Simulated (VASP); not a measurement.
# Si32Cl (a cell with a defect) in VASP: notebook

Si32Cl (a cell with a defect) is run at these levels: PBE, LDA, r2SCAN; tasks: single point.

All numbers are computed with VASP 6.6.1; they aren't measurements. Logs are shortened: lines on timing, memory, paths and dates and some standing lists are left out, and cuts for length are marked.

### Step 1. The cell of the first run

The cell holds a defect, 33 atoms: a = 9.474 Å, b = 9.474 Å, c = 9.474 Å, α = 109.47°, β = 109.47°, γ = 109.47°.

### Step 2. Single point, PBE

File INCAR:

```
  PREC = Accurate
  ENCUT = 400
  EDIFF = 1E-6
  ISMEAR = -1
  SIGMA = 0.01
  LREAL = Auto
  LASPH = True
  NELM = 120
  ALGO = Normal
  ISIF = 2
  LWAVE = False
  LCHARG = False
  GGA = PE
  NELECT = 134.0
  NBANDS = 90
  GGA_COMPAT = False
```

File KPOINTS:

```
Automatic mesh
0
Gamma
  1 1 1
```

File POSCAR:

```
Si32Cl
1.0
   -5.4697269702      5.4697269702      5.4697269702
    5.4697269702     -5.4697269702      5.4697269702
    5.4697269702      5.4697269702     -5.4697269702
Si Cl
32 1
Direct
    0.0032731542      0.0047961244      0.2498953866
    0.0042280461      0.2518380254      0.0010826889
    0.0037940843      0.5049447171      0.7506450508
   -0.0075052444      0.7567348140      0.5009944540
    0.2547932561      0.0112187449     -0.0049021685
    0.2543271554      0.2534124779      0.7534951607
    0.2513696470      0.4944237852      0.5105995706
    0.2509536506      0.7516526995      0.1654090168
    0.5185242260      0.0212742531      0.7876493758
    0.5020568680      0.2530003226      0.4994836696
    0.5011041489      0.5066632850      0.2496446966
    0.5153874153      0.7560259337     -0.0128626656
    0.7513411139      0.0047953149      0.4985882128
    0.7621557329      0.2646929020      0.2653873039
    0.7509079260      0.5037905862     -0.0002911429
    0.7548243237      0.7548131174      0.7484090399
    0.0042703171      0.0094183238      0.5020669304
    0.0032684094      0.2557847709      0.2523795973
   -0.0074676708      0.4929065953     -0.0092775494
    0.0036852316      0.7559436003      0.7521393557
    0.2511069401      0.0140334170      0.2392039041
    0.2544806200      0.2581653884      0.0001404290
    0.2546454536      0.5004228843      0.7582698420
    0.2512345078      0.7567279567      0.5847253041
    0.5155143519      0.0163367712      0.0271558730
    0.5010230048      0.2517135642      0.7504290734
    0.5026005669      0.5065648711      0.5017605640
    0.5179522949      0.7543191578      0.2295202070
    0.7514846677      0.0036704350      0.7514286310
    0.7545601795      0.2571089721      0.5053896252
    0.7508819135      0.5043347802      0.2500280872
    0.7621877772      0.7547506779     -0.0041943170
    0.3643505934     -0.1886802546      0.4318121658
```

Potentials or basis: VASP PAW PBE potentials, release 64 (Si, Cl).

Command:

```sh
$ cat potpaw_PBE.64/Si/POTCAR potpaw_PBE.64/Cl/POTCAR > POTCAR
$ mpirun -np 1 vasp_gam > vasp.out
```

OUTCAR:

```text
PREC = Accurate
   ENCUT = 400
   EDIFF = 1E-6
   ISMEAR = -1
   LREAL = Auto
   LASPH = True
   NELM = 120
   ISIF = 2
   GGA = PE
   NELECT = 134.0

 ion  position               nearest neighbor table
   1  0.003  0.005  0.250-  32 2.36  21 2.36  18 2.37  17 2.37
   2  0.004  0.252  0.001-  22 2.35  19 2.36  29 2.37  18 2.37
   3  0.004  0.505  0.751-  30 2.34  19 2.35  23 2.37  20 2.37
   4  0.992  0.757  0.501-  24 2.31  20 2.35  31 2.35  17 2.36
   5  0.255  0.011  0.995-  21 2.32  22 2.33  25 2.37  20 2.37
   6  0.254  0.253  0.753-  22 2.32  23 2.32  26 2.35  17 2.35
   7  0.251  0.494  0.511-  23 2.32  24 2.35  18 2.36  27 2.38
   8  0.251  0.752  0.165-  33 2.16  19 2.31  21 2.35  28 2.39
   9  0.519  0.021  0.788-  25 2.29  26 2.37  24 2.39  29 2.39  33 2.79
  10  0.502  0.253  0.499-  30 2.36  21 2.37  26 2.38  27 2.39
  11  0.501  0.507  0.250-  22 2.35  31 2.37  28 2.37  27 2.38
  12  0.515  0.756  0.987-  28 2.29  32 2.32  25 2.37  23 2.37
  13  0.751  0.005  0.499-  30 2.36  17 2.37  28 2.39  29 2.40
  14  0.762  0.265  0.265-  25 2.32  30 2.32  18 2.36  31 2.36
  15  0.751  0.504  1.000-  19 2.35  32 2.36  31 2.37  26 2.37
[... 10 lines left out ...]
  26  0.501  0.252  0.750-   6 2.35  15 2.37   9 2.37  10 2.38
  27  0.503  0.507  0.502-  16 2.36   7 2.38  11 2.38  10 2.39
  28  0.518  0.754  0.230-  12 2.29  11 2.37   8 2.39  13 2.39  33 2.79
  29  0.751  0.004  0.751-  16 2.36   2 2.37   9 2.39  13 2.40
  30  0.755  0.257  0.505-  14 2.32   3 2.34  13 2.36  10 2.36
  31  0.751  0.504  0.250-   4 2.35  14 2.36  15 2.37  11 2.37
  32  0.762  0.755  0.996-  12 2.32  16 2.32   1 2.36  15 2.36
  33  0.364  0.811  0.432-  24 2.16   8 2.16   9 2.79  28 2.79

  LATTYP: Found a body centered cubic cell.
 ALAT       =    10.9394539404

  Lattice vectors:

 A1 = (  -5.4697269702,   5.4697269702,   5.4697269702)
 A2 = (   5.4697269702,  -5.4697269702,   5.4697269702)
 A3 = (   5.4697269702,   5.4697269702,  -5.4697269702)

Analysis of symmetry for initial positions (statically):
=====================================================================
 Subroutine PRICEL returns:
 Original cell was already a primitive cell.

 Routine SETGRP: Setting up the symmetry group for a
 body centered cubic supercell.

 Subroutine GETGRP returns: Found  1 space group operations
 (whereof  1 operations were pure point group operations)
 out of a pool of 48 trial point group operations.

The static configuration has the point symmetry C_1 .

Analysis of symmetry for dynamics (positions and initial velocities):
=====================================================================
 Subroutine PRICEL returns:
 Original cell was already a primitive cell.

 Routine SETGRP: Setting up the symmetry group for a
 body centered cubic supercell.

 Subroutine GETGRP returns: Found  1 space group operations
 (whereof  1 operations were pure point group operations)
 out of a pool of 48 trial point group operations.

The dynamic configuration has the point symmetry C_1 .

 Subroutine INISYM returns: Found  1 space group operations
 (whereof  1 operations are pure point group operations),
 and found     1 'primitive' translations

----------------------------------------------------------------------------------------

                                     Primitive cell

  volume of cell :     654.5713

  direct lattice vectors                    reciprocal lattice vectors
    -5.469726970  5.469726970  5.469726970     0.000000000  0.091412241  0.091412241
     5.469726970 -5.469726970  5.469726970     0.091412241  0.000000000  0.091412241
     5.469726970  5.469726970 -5.469726970     0.091412241  0.091412241  0.000000000

  length of vectors
     9.473845016  9.473845016  9.473845016     0.129276431  0.129276431  0.129276431

  position of ions in fractional coordinates (direct lattice)
     0.003273154  0.004796124  0.249895387
     0.004228046  0.251838025  0.001082689
     0.003794084  0.504944717  0.750645051
     0.992494756  0.756734814  0.500994454
     0.254793256  0.011218745  0.995097831
     0.254327155  0.253412478  0.753495161
[... 25 lines left out ...]
     0.762187777  0.754750678  0.995805683
     0.364350593  0.811319745  0.431812166

  ion indices of the primitive-cell ions
   primitive index   ion index
                 1           1
                 2           2
                 3           3
                 4           4
                 5           5
                 6           6
[... 25 lines left out ...]
                32          32
                33          33

----------------------------------------------------------------------------------------

 KPOINTS: Automatic mesh

Automatic generation of k-mesh.
 Grid dimensions read from file:
 generate k-points for:    1    1    1

 Generating k-lattice:

  Cartesian coordinates                     Fractional coordinates (reciprocal lattice)
     0.000000000  0.091412241  0.091412241     1.000000000  0.000000000  0.000000000
     0.091412241  0.000000000  0.091412241     0.000000000  1.000000000  0.000000000
     0.091412241  0.091412241  0.000000000     0.000000000  0.000000000  1.000000000

  Length of vectors
     0.129276431  0.129276431  0.129276431

  Shift w.r.t. Gamma in fractional coordinates (k-lattice)
     0.000000000  0.000000000  0.000000000

 Subroutine IBZKPT returns following result:
 ===========================================

 Found      1 irreducible k-points:

 Following reciprocal coordinates:
            Coordinates               Weight
  0.000000  0.000000  0.000000      1.000000
   k-points           NKPTS =      1   k-points in BZ     NKDIM =      1   number of bands    NBANDS=     90
   number of dos      NEDOS =    301   number of ions     NIONS =     33
   total plane-waves  NPLWV = 262144
   dimension x,y,z NGX =    64 NGY =   64 NGZ =   64
   dimension x,y,z NGXF=   128 NGYF=  128 NGZF=  128
   ions per type =              32   1
   NGX,Y,Z   is equivalent  to a cutoff of  11.23, 11.23, 11.23 a.u.
   NGXF,Y,Z  is equivalent  to a cutoff of  22.46, 22.46, 22.46 a.u.
 SYSTEM =  unknown system
   PREC   = accura    normal or accurate (medium, high low for compatibility)
   ISTART =      0    job   : 0-new  1-cont  2-samecut
   ICHARG =      2    charge: 1-file 2-atom 10-const
   ISPIN  =      1    spin polarized calculation?
   LNONCOLLINEAR =      F non collinear calculations
   LSORBIT =      F    spin-orbit coupling
   LASPH  =      T    aspherical Exc in radial PAW
   ENCUT  =  400.0 eV  29.40 Ry    5.42 a.u.  15.45 15.45 15.45*2*pi/ulx,y,z
   NELM   =    120;   NELMIN=  2; NELMDL= -5     # of ELM steps
   EDIFF  = 0.1E-05   stopping-criterion for ELM
   LREAL  =      T    real-space projection
   EDIFFG = 0.1E-04   stopping-criterion for IOM
   NSW    =      0    number of steps for IOM
   IBRION =     -1    ionic relax: 0-MD 1-quasi-New 2-CG
   NFREE  =      0    steps in history (QN), initial steepest desc. (CG)
   ISIF   =      2    stress and relaxation
   ISYM   =      2    0-nonsym 1-usesym 2-fastsym
   POTIM  = 0.5000    time-step for ionic-motion
   TEBEG  =    0.0;   TEEND  =   0.0 temperature during run
   PSTRESS=    0.0 pullay stress
   NELECT =     134.0000    total number of electrons
   NUPDOWN=      -1.0000    fix difference up-down
   EMIN   =  10.00;   EMAX   =-10.00  energy-range for DOS
   EFERMI =   0.00;   METHOD = LEGACY
   ISMEAR =    -1;   SIGMA  =   0.01  broadening in eV -4-tet -1-fermi 0-gaus
   EFERMI_NEDOS =   21; number of points for ismear=-14 and -15
   IALGO  =     38    algorithm
   IMIX   =      4    mixing-type and parameters
     AMIX     =   0.40;   BMIX     =  1.00
     AMIX_MAG =   1.60;   BMIX_MAG =  1.00
  volume/ion in A,a.u.               =      19.84       133.86
  Fermi-wavevector in a.u.,A,eV,Ry     =   0.964845  1.823292 12.666010  0.930925
  Thomas-Fermi vector in A             =   2.094511
   LORBIT       =      0    0 simple, 1 ext, 2 COOP (PROOUT), +10 PAW based schemes
   GGA     = PE    functional components
   LHFCALC =     F    Hartree Fock is set to
   AEXX    =    0.0000 exact exchange contribution
   IVDW    =     0    specifies the selected vdW correction
   LEPSILON=     F    determine dielectric tensor
   LRPA    =     F    only Hartree local field effects (RPA)
 non-spin polarized calculation
  energy-cutoff  :      400.00
  volume of cell :      654.57
 maximum number of plane-waves:      5997
 NGX is ok and might be reduce to    64
   NGX = 31   NGY = 31   NGZ = 31

 number of electron     133.9999999 magnetization

 Free energy of the ion-electron system (eV)
  ---------------------------------------------------
  ext. energy  EPLUGINS =         0.00000000
  ---------------------------------------------------
  free energy    TOTEN  =      -176.14524141 eV

  energy without entropy =     -176.14524136  energy(sigma->0) =     -176.14524139

 E-fermi :   5.9891     XC(G=0):  -9.4079

 val. band max:        5.8225323065   @ k =   0.0000   0.0000   0.0000
 cond. band min:       6.1544510247   @ k =   0.0000   0.0000   0.0000
 fundamental gap:      0.3319187182
 Fermi energy:         5.9891332238

 k-point     1 :       0.0000    0.0000    0.0000
  band No.  band energies     occupation
      1     -12.1151      2.00000
      2      -5.9054      2.00000
      3      -5.1265      2.00000
      4      -4.1421      2.00000
      5      -4.0974      2.00000
      6      -4.0827      2.00000
[... 71 lines left out ...]
     78       8.1919      0.00000
     79       8.1933      0.00000
 [bands above 79 left out]

------------------------ aborting loop because EDIFF is reached ----------------------------------------

  FORCE on cell =-STRESS in cart. coord.  units (eV):
  Direction    XX          YY          ZZ          XY          YZ          ZX
  --------------------------------------------------------------------------------------
  -------------------------------------------------------------------------------------
  Total        2.2072675      3.2074986      3.2366214      7.0681342     -5.9147031     -7.0799883
  in kB        5.4026721      7.8509121      7.9221954     17.3004911    -14.4772675    -17.3295062
  external PRESSURE =       7.0585932 kB  Pullay stress =       0.0000000 kB

 VOLUME and BASIS-vectors are now :
 -----------------------------------------------------------------------------
  energy-cutoff  :      400.00
  volume of cell :      654.57
      direct lattice vectors                 reciprocal lattice vectors
    -5.469726970  5.469726970  5.469726970     0.000000000  0.091412241  0.091412241
     5.469726970 -5.469726970  5.469726970     0.091412241  0.000000000  0.091412241
     5.469726970  5.469726970 -5.469726970     0.091412241  0.091412241  0.000000000

 POSITION                                       TOTAL-FORCE (eV/Angst)
 -----------------------------------------------------------------------------------
      1.37519      1.35853     -1.32272        -0.040840     -0.006435      0.039535
      1.36028     -1.34844      1.39469        -0.086848     -0.094394      0.030546
      6.84698      1.36467     -1.32316        -0.032400     -0.034764      0.170543
      1.45076      4.02985      6.82751        -0.230631      0.005790      0.204560
      4.11063      6.77520     -3.98790        -0.094510      0.006026      0.003833
      4.11641      4.12642     -1.34422        -0.092699      0.007818      0.025820
[... 25 lines left out ...]
      5.40611      5.48746      2.85045        -0.014527      0.152746     -0.000449
      4.80669     -0.08290      4.06870         0.004684      0.169965      0.170606
 -----------------------------------------------------------------------------------
    total drift:                               -0.010019      0.004658     -0.016778

  FREE ENERGIE OF THE ION-ELECTRON SYSTEM (eV)
  ---------------------------------------------------
  free  energy   TOTEN  =      -176.1452414094 eV

  energy  without entropy=     -176.1452413626  energy(sigma->0) =     -176.14524139
```

Wall time 3.4 min (1 thread of Intel Xeon 8259CL, shared host); peak memory 0.53 GiB.

Results:

| Property | Result |
| --- | --- |
| Free energy | -176.1452 eV |
| Largest force | 0.424 eV/Å |

Forces on the atoms (eV/Å):
```
Si  -0.041 -0.006  0.040
Si  -0.087 -0.094  0.031
Si  -0.032 -0.035  0.171
Si  -0.231  0.006  0.205
Si  -0.095  0.006  0.004
Si  -0.093  0.008  0.026
Si   0.064 -0.179  0.049
Si  -0.094 -0.407 -0.078
Si   0.025  0.003  0.168
Si  -0.090 -0.057  0.036
Si  -0.007 -0.057  0.041
Si  -0.023 -0.076 -0.026
Si  -0.008 -0.098  0.048
Si   0.018  0.003  0.147
Si  -0.090 -0.063  0.035
Si  -0.044 -0.077  0.055
Si   0.092  0.029 -0.095
Si   0.039  0.037 -0.009
Si   0.215  0.198  0.008
Si   0.029  0.183 -0.029
Si  -0.046  0.050 -0.184
Si   0.081  0.022  0.006
Si   0.101 -0.006  0.021
Si   0.087 -0.077 -0.405
Si   0.020 -0.022 -0.069
Si   0.013  0.033 -0.056
Si   0.087  0.023 -0.078
Si  -0.031  0.187  0.006
Si   0.011  0.046 -0.100
Si   0.049  0.057 -0.068
Si   0.091  0.039 -0.065
Si  -0.015  0.153  0.000
Cl   0.005  0.170  0.171
```

Levels at points of the mesh, in eV from the Fermi level:
```
           k point  band 64  band 65  band 66  band 67  band 68  band 69  band 70  band 71
(0.00, 0.00, 0.00)    -1.12    -0.36    -0.19    -0.17     0.17     0.63     0.64     0.80
```

Caveat: the k points lie up to 0.81 Å⁻¹ apart, too coarse for converged energies, forces and pressures; the cell carries a net charge on a neutralising background, which shifts energy and pressure; the cell is charged against a uniform background, so pressure and absolute levels hang on convention.

[end of part 1 of 2]
